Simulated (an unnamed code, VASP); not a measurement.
# Sc3SnC: VASP beside the unnamed code, part 2 of 2

Wanted: the spread between two codes on one cell, functional and k mesh. The cell is taken from a series of runs on this material, whose earlier steps may have relaxed, scaled, displaced or heated it; both programs get it as it stands.

VASP 6.6.1 and the unnamed code.

So far: The starting structure; the unnamed code: zone-centre phonons, PBEsol; VASP: zone-centre phonons, PBEsol.

**3. VASP: zone-centre phonons, PBEsol (continued)**

Level of this step: PBEsol; plane waves and PAW (Sc_sv, Sn_d, C) (VASP).

Numbers of over 12 decimals in the logs are rounded to 6 here.

From OUTCAR (step 3):

```text
ion  position               nearest neighbor table
   1  0.000  0.500  0.500-   5 2.24   5 2.24   4 3.17   2 3.17   2 3.17   4 3.17   3 3.17   4 3.17
                             4 3.17   2 3.17   3 3.17   3 3.17   2 3.17   3 3.17
   2  0.500  0.500  0.000-   5 2.24   5 2.24   4 3.17   1 3.17   1 3.17   3 3.17   3 3.17   3 3.17
                             4 3.17   3 3.17   1 3.17   4 3.17   1 3.17   4 3.17
   3  0.500  0.000  0.500-   5 2.24   5 2.24   4 3.17   1 3.17   2 3.17   4 3.17   1 3.17   2 3.17
                             2 3.17   2 3.17   1 3.17   4 3.17   4 3.17   1 3.17
   4  0.000  0.000  0.000-   1 3.17   2 3.17   3 3.17   1 3.17   3 3.17   1 3.17   2 3.17   1 3.17
                             2 3.17   3 3.17   3 3.17   2 3.17
   5  0.500  0.500  0.500-   1 2.24   2 2.24   3 2.24   2 2.24   3 2.24   1 2.24

  LATTYP: Found a simple cubic cell.
 ALAT       =     4.4810787021

 Subroutine GETGRP returns: Found 48 space group operations
 (whereof 48 operations were pure point group operations)

The static configuration has the point symmetry O_h .

 Found     35 irreducible k-points:

   k-points           NKPTS =     35   k-points in BZ     NKDIM =     35   number of bands    NBANDS=     31

   dimension x,y,z NGX =    36 NGY =   36 NGZ =   36
   dimension x,y,z NGXF=    72 NGYF=   72 NGZF=   72

   ENCUT  =  600.0 eV  44.10 Ry    6.64 a.u.   8.95  8.95  8.95*2*pi/ulx,y,z

   NELECT =      51.0000    total number of electrons

 k-points in reciprocal lattice and weights: Automatic mesh
   0.00000000  0.00000000  0.00000000       0.002
   0.12500000  0.00000000  0.00000000       0.012
   0.25000000  0.00000000  0.00000000       0.012
   0.37500000  0.00000000  0.00000000       0.012
   0.50000000  0.00000000  0.00000000       0.006
   0.12500000  0.12500000  0.00000000       0.023
   0.25000000  0.12500000  0.00000000       0.047
   0.37500000  0.12500000  0.00000000       0.047
   0.50000000  0.12500000  0.00000000       0.023
[...]
0.50000000  0.50000000  0.37500000       0.012
   0.50000000  0.50000000  0.50000000       0.002

 average (electrostatic) potential at core
       1 -44.1152       2 -44.1152       3 -44.1152       4 -99.9263       5 -47.4558

 POSITION                                       TOTAL-FORCE (eV/Angst)
 -----------------------------------------------------------------------------------
      0.00000      2.24054      2.24054         0.000000      0.000000      0.000000
      2.24054      2.24054      0.00000         0.000000      0.000000      0.000000
      2.24054      0.00000      2.24054         0.000000      0.000000      0.000000
      0.00000      0.00000      0.00000         0.000000      0.000000      0.000000
      2.24054      2.24054      2.24054         0.000000      0.000000      0.000000
 -----------------------------------------------------------------------------------
    total drift:                                0.000000      0.000000      0.000000

 Eigenvectors and eigenvalues of the dynamical matrix
 ----------------------------------------------------

   1 f  =   15.552978 THz    97.722243 2PiTHz  518.791503 cm-1    64.321920 meV
             X         Y         Z           dx          dy          dz
      0.000000  2.240539  2.240539    -0.000000   -0.000000   -0.020700
      2.240539  2.240539  0.000000    -0.000000   -0.000000   -0.377332
      2.240539  0.000000  2.240539    -0.000000   -0.000000   -0.020700
      0.000000  0.000000  0.000000    -0.000000   -0.000000   -0.036605
      2.240539  2.240539  2.240539     0.000000    0.000000    0.924891

   2 f  =   15.552978 THz    97.722243 2PiTHz  518.791503 cm-1    64.321920 meV
             X         Y         Z           dx          dy          dz
      0.000000  2.240539  2.240539     0.367241   -0.004755    0.000000
      2.240539  2.240539  0.000000     0.020147   -0.004755    0.000000
      2.240539  0.000000  2.240539     0.020147   -0.086681   -0.000000
      0.000000  0.000000  0.000000     0.035626   -0.008409   -0.000000
      2.240539  2.240539  2.240539    -0.900156    0.212467   -0.000000

   3 f  =   15.552978 THz    97.722243 2PiTHz  518.791503 cm-1    64.321920 meV
             X         Y         Z           dx          dy          dz
      0.000000  2.240539  2.240539     0.086681    0.020147   -0.000000
      2.240539  2.240539  0.000000     0.004755    0.020147   -0.000000
      2.240539  0.000000  2.240539     0.004755    0.367241   -0.000000
      0.000000  0.000000  0.000000     0.008409    0.035626   -0.000000
      2.240539  2.240539  2.240539    -0.212467   -0.900156    0.000000

   4 f  =    8.239033 THz    51.767371 2PiTHz  274.824558 cm-1    34.073887 meV
             X         Y         Z           dx          dy          dz
      0.000000  2.240539  2.240539    -0.008118   -0.000897    0.454501
      2.240539  2.240539  0.000000     0.005160   -0.000897   -0.715060
      2.240539  0.000000  2.240539     0.005160    0.001411    0.454501
      0.000000  0.000000  0.000000    -0.000370    0.000064   -0.032612
      2.240539  2.240539  2.240539    -0.003096    0.000538   -0.272672

   5 f  =    8.239033 THz    51.767371 2PiTHz  274.824558 cm-1    34.073887 meV
             X         Y         Z           dx          dy          dz
      0.000000  2.240539  2.240539     0.702340   -0.085367    0.004900
      2.240539  2.240539  0.000000    -0.446416   -0.085367   -0.007709
      2.240539  0.000000  2.240539    -0.446416    0.134307    0.004900
      0.000000  0.000000  0.000000     0.032032    0.006125   -0.000352
      2.240539  2.240539  2.240539     0.267822    0.051215   -0.002940

   6 f  =    8.239033 THz    51.767371 2PiTHz  274.824558 cm-1    34.073887 meV
             X         Y         Z           dx          dy          dz
      0.000000  2.240539  2.240539    -0.134283   -0.446442   -0.001850
      2.240539  2.240539  0.000000     0.085352   -0.446442    0.002910
      2.240539  0.000000  2.240539     0.085352    0.702381   -0.001850
      0.000000  0.000000  0.000000    -0.006124    0.032033    0.000133
      2.240539  2.240539  2.240539    -0.051206    0.267837    0.001110

   7 f  =    6.618974 THz    41.588242 2PiTHz  220.785215 cm-1    27.373866 meV
             X         Y         Z           dx          dy          dz
      0.000000  2.240539  2.240539    -0.000000    0.667460   -0.013686
      2.240539  2.240539  0.000000    -0.233043   -0.667460   -0.000000
      2.240539  0.000000  2.240539     0.233043   -0.000000    0.013686
      0.000000  0.000000  0.000000    -0.000000   -0.000000    0.000000
      2.240539  2.240539  2.240539     0.000000   -0.000000    0.000000

   8 f  =    6.618974 THz    41.588242 2PiTHz  220.785215 cm-1    27.373866 meV
             X         Y         Z           dx          dy          dz
      0.000000  2.240539  2.240539     0.000000    0.233401    0.025393
      2.240539  2.240539  0.000000     0.666993   -0.233401    0.000000
      2.240539  0.000000  2.240539    -0.666993   -0.000000   -0.025393
      0.000000  0.000000  0.000000    -0.000000   -0.000000   -0.000000
      2.240539  2.240539  2.240539     0.000000   -0.000000   -0.000000

   9 f  =    6.618974 THz    41.588242 2PiTHz  220.785215 cm-1    27.373866 meV
             X         Y         Z           dx          dy          dz
      0.000000  2.240539  2.240539     0.000000   -0.004541   -0.706518
      2.240539  2.240539  0.000000     0.028487    0.004541    0.000000
      2.240539  0.000000  2.240539    -0.028487   -0.000000    0.706518
      0.000000  0.000000  0.000000     0.000000    0.000000    0.000000
      2.240539  2.240539  2.240539     0.000000   -0.000000    0.000000

  10 f  =    4.377521 THz    27.504775 2PiTHz  146.018379 cm-1    18.103964 meV
             X         Y         Z           dx          dy          dz
      0.000000  2.240539  2.240539    -0.000480    0.001131   -0.351426
      2.240539  2.240539  0.000000    -0.000402    0.001131   -0.420409
      2.240539  0.000000  2.240539    -0.000402    0.001353   -0.351426
      0.000000  0.000000  0.000000     0.000849   -0.002390    0.742512
      2.240539  2.240539  2.240539    -0.000180    0.000508   -0.157861

  11 f  =    4.377521 THz    27.504775 2PiTHz  146.018379 cm-1    18.103964 meV
             X         Y         Z           dx          dy          dz
      0.000000  2.240539  2.240539    -0.100800   -0.341176   -0.001002
      2.240539  2.240539  0.000000    -0.084261   -0.341176   -0.001199
      2.240539  0.000000  2.240539    -0.084261   -0.408147   -0.001002
      0.000000  0.000000  0.000000     0.178030    0.720854    0.002117
      2.240539  2.240539  2.240539    -0.037850   -0.153256   -0.000450

  12 f  =    4.377521 THz    27.504775 2PiTHz  146.018379 cm-1    18.103964 meV
             X         Y         Z           dx          dy          dz
      0.000000  2.240539  2.240539     0.408148   -0.084259   -0.000661
      2.240539  2.240539  0.000000     0.341177   -0.084259   -0.000791
      2.240539  0.000000  2.240539     0.341177   -0.100798   -0.000661
      0.000000  0.000000  0.000000    -0.720857    0.178027    0.001397
      2.240539  2.240539  2.240539     0.153257   -0.037849   -0.000297

  13 f/i=    0.003233 THz     0.020317 2PiTHz    0.107857 cm-1     0.013373 meV
             X         Y         Z           dx          dy          dz
      0.000000  2.240539  2.240539    -0.383906   -0.139524   -0.051401
      2.240539  2.240539  0.000000    -0.383877   -0.139524   -0.051405
      2.240539  0.000000  2.240539    -0.383877   -0.139534   -0.051401
      0.000000  0.000000  0.000000    -0.622934   -0.226411   -0.083411
      2.240539  2.240539  2.240539    -0.198461   -0.072133   -0.026574

  14 f/i=    0.003233 THz     0.020317 2PiTHz    0.107857 cm-1     0.013373 meV
             X         Y         Z           dx          dy          dz
      0.000000  2.240539  2.240539    -0.021143   -0.089649    0.401232
      2.240539  2.240539  0.000000    -0.021141   -0.089649    0.401261
      2.240539  0.000000  2.240539    -0.021141   -0.089656    0.401232
      0.000000  0.000000  0.000000    -0.034307   -0.145477    0.651096
      2.240539  2.240539  2.240539    -0.010930   -0.046348    0.207433

  15 f/i=    0.003233 THz     0.020317 2PiTHz    0.107857 cm-1     0.013373 meV
             X         Y         Z           dx          dy          dz
      0.000000  2.240539  2.240539     0.147191   -0.376785   -0.076432
      2.240539  2.240539  0.000000     0.147180   -0.376785   -0.076437
      2.240539  0.000000  2.240539     0.147180   -0.376813   -0.076432
      0.000000  0.000000  0.000000     0.238836   -0.611425   -0.124029
      2.240539  2.240539  2.240539     0.076091   -0.194795   -0.039515

 ELASTIC MODULI CONTR FROM IONIC RELAXATION (kBar)
 Direction    XX          YY          ZZ          XY          YZ          ZX
 --------------------------------------------------------------------------------
 XX           0.0000      0.0000      0.0000      0.0000      0.0000      0.0000
 YY           0.0000      0.0000      0.0000      0.0000      0.0000      0.0000
 ZZ           0.0000      0.0000      0.0000      0.0000      0.0000      0.0000
 XY           0.0000      0.0000      0.0000      0.0000      0.0000      0.0000
 YZ           0.0000      0.0000      0.0000      0.0000      0.0000      0.0000
 ZX           0.0000      0.0000      0.0000      0.0000      0.0000      0.0000
 --------------------------------------------------------------------------------
```

**4. Side by side**

Known differences besides the potentials themselves: the cutoff is 420 eV in the unnamed code and 600 eV in VASP; the unnamed code makes its cores anew for this functional, VASP keeps those of its PBE data sets. Total energies have different zeros and are not compared.

Compared:

| quantity | unnamed code | VASP | difference |
| --- | --- | --- | --- |
| optical mode 1 to 3 (cm⁻¹) | 145.5 | 146.0 | -0.38 % |
| optical mode 4 to 6 (cm⁻¹) | 220.8 | 220.8 | +0.01 % |
| optical mode 7 to 9 (cm⁻¹) | 274.8 | 274.8 | -0.01 % |
| optical mode 10 to 12 (cm⁻¹) | 515.5 | 518.8 | -0.64 % |

Modes are paired by rising frequency, not by their patterns, so a pair may set unlike modes beside each other; they are those without the splitting of longitudinal modes.

**5. Outcome**

```json
{
  "r.m.s. difference of the optical zone-centre modes, each program's sorted by frequency (zone-centre phonons, PBEsol)": "1.7 cm⁻¹",
  "difference in optical mode 10 to 12 (zone-centre phonons, PBEsol)": "-0.6 %"
}
```

What this shows: The r.m.s. difference of the optical zone-centre modes, each program's sorted by frequency is 1.7 cm⁻¹ (zone-centre phonons, PBEsol). Among the rows given in per cent, the largest difference of the zone-centre phonons, PBEsol pair is in optical mode 10 to 12, -0.6 %. How closely two codes agree says nothing of how well the functional describes the real material.

Run times and hardware (DFPT phonons, PBEsol, Sc3SnC, 5 atoms, k-mesh 8×8×8), on shared hosts:

| program | cutoff | hardware | wall time |
| --- | --- | --- | --- |
| VASP | 600 eV | 2 MPI ranks of Intel Xeon Platinum 8259CL at 2.50GHz (Skylake/Cascade Lake) | not given |
| unnamed code | 420 eV | 4 threads of Arm Neoverse V2 | 39 s |

[Lines on the potential files, build, host, timing and source positions are cut from VASP's logs without a mark.]

[Logs are printed without paths, hosts, clocks, repeated set-up lines and the standing remarks that a program may print on its own settings, such as how far it seeks lower states.]

[Hosts, paths, dates, database ids (printed as entryN), source tags and the programs' standing remarks are cut or masked in the printed files.]

[VASP runs that did not converge can be left out without a line of their own.]
